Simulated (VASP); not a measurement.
# TiTeS (P3m1) in VASP: settings compared, part 2 of 2

VASP 6.6.1.

**4. Relaxation of the atoms, r2SCAN (atoms moved at random, drawn with an rms of 0.02 Å)**

Contents of INCAR:

```
SYSTEM = TiTeS
ALGO     = Normal         ! electronic algorithm
EDIFF    = 1E-6           ! SCF threshold, eV
EDIFFG   = -0.02          ! ionic threshold
ENCUT    = 520            ! plane-wave cutoff, eV
IBRION   = 2              ! ionic algorithm
ISIF     = 2              ! what is computed and relaxed
ISMEAR   = 0              ! smearing method
LASPH    = .True.         ! aspherical terms in the spheres
LCHARG   = .False.        ! write CHGCAR
LMIXTAU  = .True.       
LREAL    = .False.        ! projectors in reciprocal space
LWAVE    = .False.        ! write WAVECAR
METAGGA  = R2SCAN         ! meta-GGA
NELM     = 100            ! most SCF steps
NSW      = 60             ! ionic steps
PREC     = Accurate       ! precision mode
SIGMA    = 0.05           ! smearing width, eV
```

Contents of KPOINTS:

```
k-points
0
Gamma
  9 9 4
  0 0 0
```

Contents of POSCAR:

```
TiTeS
1.0
    3.6035012298      0.0000000000      0.0000000000
   -1.8017506149      3.1207236076      0.0000000000
    0.0000000000      0.0000000000      6.5255863808
Te Ti S
1 1 1
Direct
    0.0007140000      0.0045000000      0.7446140000
    0.3313240000      0.6697990000      0.0335910000
    0.6673590000      0.3395330000      0.2185050000
```

Potentials or basis: VASP PAW PBE potentials, release 64 (Te, Ti_sv, S).

Command:

```console
$ cat potpaw_PBE.64/Te/POTCAR potpaw_PBE.64/Ti_sv/POTCAR potpaw_PBE.64/S/POTCAR > POTCAR
$ mpirun -np 1 vasp_std > vasp.out
```

OUTCAR:

```text
SYSTEM = TiTeS
   EDIFF = 1E-6
   EDIFFG = -0.02
   ENCUT = 520
   IBRION = 2
   ISIF = 2
   ISMEAR = 0
   LASPH = .True.
   LREAL = .False.
   METAGGA = R2SCAN
   NELM = 100
   NSW = 60
   PREC = Accurate

 ion  position               nearest neighbor table
   1  0.001  0.005  0.745-   2 2.80   2 2.80   2 2.81
   2  0.331  0.670  0.034-   3 2.40   3 2.40   3 2.41   1 2.80   1 2.80   1 2.81
   3  0.667  0.340  0.219-   2 2.40   2 2.40   2 2.41

  LATTYP: Found a hexagonal cell.
 ALAT       =     3.6035012298
 C/A-ratio  =     1.8109016661

  Lattice vectors:

 A1 = (   3.6035012298,   0.0000000000,   0.0000000000)
 A2 = (  -1.8017506149,   3.1207236076,   0.0000000000)
[... 297 lines left out ...]
  ---------------------------------------------------
  free energy    TOTEN  =       -49.93781046 eV

  energy without entropy =      -49.93656299  energy(sigma->0) =      -49.93718672

 E-fermi :   5.8786     XC(G=0): -10.0508

 val. band max:        5.8493320525   @ k =   0.0000   0.4444   0.5000
 cond. band min:       5.8887966457   @ k =  -0.4444   0.0000   0.2500
 fundamental gap:      0.0394645931
 Fermi energy:         5.8785991605

 k-point     1 :       0.0000    0.0000    0.0000
  band No.  band energies     occupation
      1     -54.4756      2.00000
      2     -29.6705      2.00000
      3     -29.6703      2.00000
      4     -29.6333      2.00000
      5      -8.5092      2.00000
      6      -6.5244      2.00000
[... 433 lines left out ...]
      3     -29.6911      2.00000
      4     -29.6188      2.00000
      5      -7.6747      2.00000
      6      -5.3334      2.00000
[... 8 lines left out ...]
     15       7.2179      0.00000
     16       8.3463      0.00000

 [... further k-points ...]

------------------------ aborting loop because EDIFF is reached ----------------------------------------

  FORCE on cell =-STRESS in cart. coord.  units (eV):
  Direction    XX          YY          ZZ          XY          YZ          ZX
  --------------------------------------------------------------------------------------
  -------------------------------------------------------------------------------------
  Total        0.0614270      0.0383336     -0.0029038     -0.0008587     -0.0180576      0.0160984
  in kB        1.3411282      0.8369324     -0.0633980     -0.0187488     -0.3942494      0.3514753
  external PRESSURE =       0.7048875 kB  Pullay stress =       0.0000000 kB
[... 18 lines left out ...]
  FREE ENERGIE OF THE ION-ELECTRON SYSTEM (eV)
  ---------------------------------------------------
  free  energy   TOTEN  =       -49.9378104576 eV

  energy  without entropy=      -49.9365629866  energy(sigma->0) =      -49.93718672

 reached required accuracy - stopping structural energy minimisation
```

OSZICAR:

```text
N       E                     dE             d eps       ncg     rms          rms(c)
DAV:   1     0.170843411715E+03    0.17084E+03   -0.12181E+04  5216   0.149E+03
DAV:   2    -0.318407065013E+02   -0.20268E+03   -0.20095E+03  5512   0.383E+02
DAV:   3    -0.564984450025E+02   -0.24658E+02   -0.24372E+02  9656   0.112E+02
[... 32 lines left out ...]
   3 F= -.49937709E+02 E0= -.49937088E+02  d E =-.192362E-02
       N       E                     dE             d eps       ncg     rms          rms(c)
DAV:   1    -0.499376847219E+02    0.23340E-04   -0.12745E-02  6464   0.225E+00    0.364E-02
DAV:   2    -0.499378076804E+02   -0.12296E-03   -0.11964E-03  5264   0.348E-01    0.187E-02
DAV:   3    -0.499378104259E+02   -0.27455E-05   -0.60142E-05  7608   0.835E-02    0.115E-02
DAV:   4    -0.499378104576E+02   -0.31744E-07   -0.80870E-06  6232   0.223E-02
   4 F= -.49937810E+02 E0= -.49937187E+02  d E =-.101581E-03
```

It took 19 min on 1 thread of AMD EPYC 9R45 (Zen 5), shared host; peak memory 0.34 GiB.

Results:

```yaml
Free_energy: -49.9378 eV
Energy_gained_by_relaxing: 0.7 meV/atom
Ionic_steps: 4
Pressure_after_relaxing: 0.1 GPa
Largest_force_after_relaxing: 0.017 eV/Å
Band_gap_on_the_k_mesh: none (metal or under the smearing width)
```

Forces in eV/Å, atoms in the order of the input:
```
Te  -0.009  0.000  0.006
Ti   0.010  0.012  0.006
S    0.000 -0.011 -0.012
```

The path:
```csv
step,energy change (eV),largest force (eV/Å),pressure (GPa)
1,0.0000,0.2143,-0.07
2,-0.0019,0.0356,0.04
3,-0.0019,0.0369,0.04
4,-0.0020,0.0167,0.07
```

Final structure:
```xyz
3
Lattice="3.6035 0.0000 0.0000 -1.8018 3.1207 0.0000 0.0000 0.0000 6.5256" Properties=species:S:1:pos:R:3 pbc="T T T"
Te   -0.0068    0.0141    4.8678
Ti   -0.0107    2.0937    0.2092
S     1.7922    1.0561    1.4270
```

Levels at points of the mesh, in eV from the Fermi level:
| k point | band 8 | band 9 | band 10 | band 11 | band 12 | band 13 | band 14 | band 15 | band 16 |
| --- | --- | --- | --- | --- | --- | --- | --- | --- | --- |
| (0.00, 0.00, 0.00) | -3.53 | -3.53 | -1.31 | 0.15 | 0.16 | 0.73 | 0.74 | 1.05 | 3.32 |
| (0.00, 0.00, 0.50) | -3.52 | -3.52 | -2.94 | 0.14 | 0.15 | 0.65 | 0.65 | 1.26 | 3.48 |

Caveat: the PAW data sets were made with another functional, which shifts forces and pressure a little. The run has no spin-orbit coupling, so splittings on Te are missing.

**5. Summary**

| task | level | cell | cutoff (eV) | gap on the mesh (eV) | pressure (GPa) | relaxed volume (Å³/atom) | largest force (eV/Å) |
| --- | --- | --- | --- | --- | --- | --- | --- |
| relaxation of cell and atoms | r2SCAN | relaxed | 600 | none | 0.0 | 24.63 | - |
| relaxation of cell and atoms | MS2 | relaxed | 600 | none | 0.0 | 24.14 | 0.01 |
| relaxation of the atoms | r2SCAN | atoms relaxed from: atoms moved at random, drawn with an rms of 0.02 Å | 520 | none | 0.1 | - | 0.02 |

Alike in all rows: potentials or basis VASP PAW PBE potentials, release 64 (Te, Ti_sv, S); no spin polarisation; k mesh 9 × 9 × 4; smearing gaussian 0.05 eV.

Caveats: the PAW data sets were made with another functional, which shifts forces and pressure a little.

Total energies depend on the potentials used, so only differences within one code and one set of settings carry meaning.
